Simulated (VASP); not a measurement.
A run of VASP 6.6.1:

Contents of INCAR:

```
ALGO = Normal ; EDIFF = 1E-6
EDIFFG = -0.02 ; ENCUT = 600
IBRION = 2 ; ISIF = 3
ISMEAR = 0 ; ISPIN = 2
LASPH = True ; LCHARG = False
LMAXMIX = 6 ; LMIXTAU = True
LORBIT = 11 ; LREAL = False
LWAVE = False ; MAGMOM = 3 0
METAGGA = R2SCAN ; NELM = 120
NSW = 40 ; PREC = Accurate
SIGMA = 0.05
```

KPOINTS

```
k-points
0
Gamma
  7 7 7
```

The input POSCAR:

```
NdTe
1.0
    0.0000000000      3.1310000000      3.1310000000
    3.1310000000      0.0000000000      3.1310000000
    3.1310000000      3.1310000000      0.0000000000
Nd Te
1 1
Direct
    0.0000000000      0.0000000000      0.0000000000
    0.5000000000      0.5000000000      0.5000000000
```

Potentials or basis: VASP PAW PBE potentials, release 64 (Nd, Te).

Command:

```sh
$ cat potpaw_PBE.64/Nd/POTCAR potpaw_PBE.64/Te/POTCAR > POTCAR
$ mpirun -np 1 vasp_std > vasp.out
```

Hardware: 1 thread of Intel(R) Xeon(R) Platinum 8175M CPU @ 2.50GHz (Skylake/Cascade Lake) (shared host).

Problem. How long does it take, and how much memory?

Solution. Run time: 21 min on 1 thread of Intel(R) Xeon(R) Platinum 8175M CPU @ 2.50GHz (Skylake/Cascade Lake), on a shared host, peak memory 0.31 GiB. Counts: scf iterations 61, k points 20, ion steps 3.
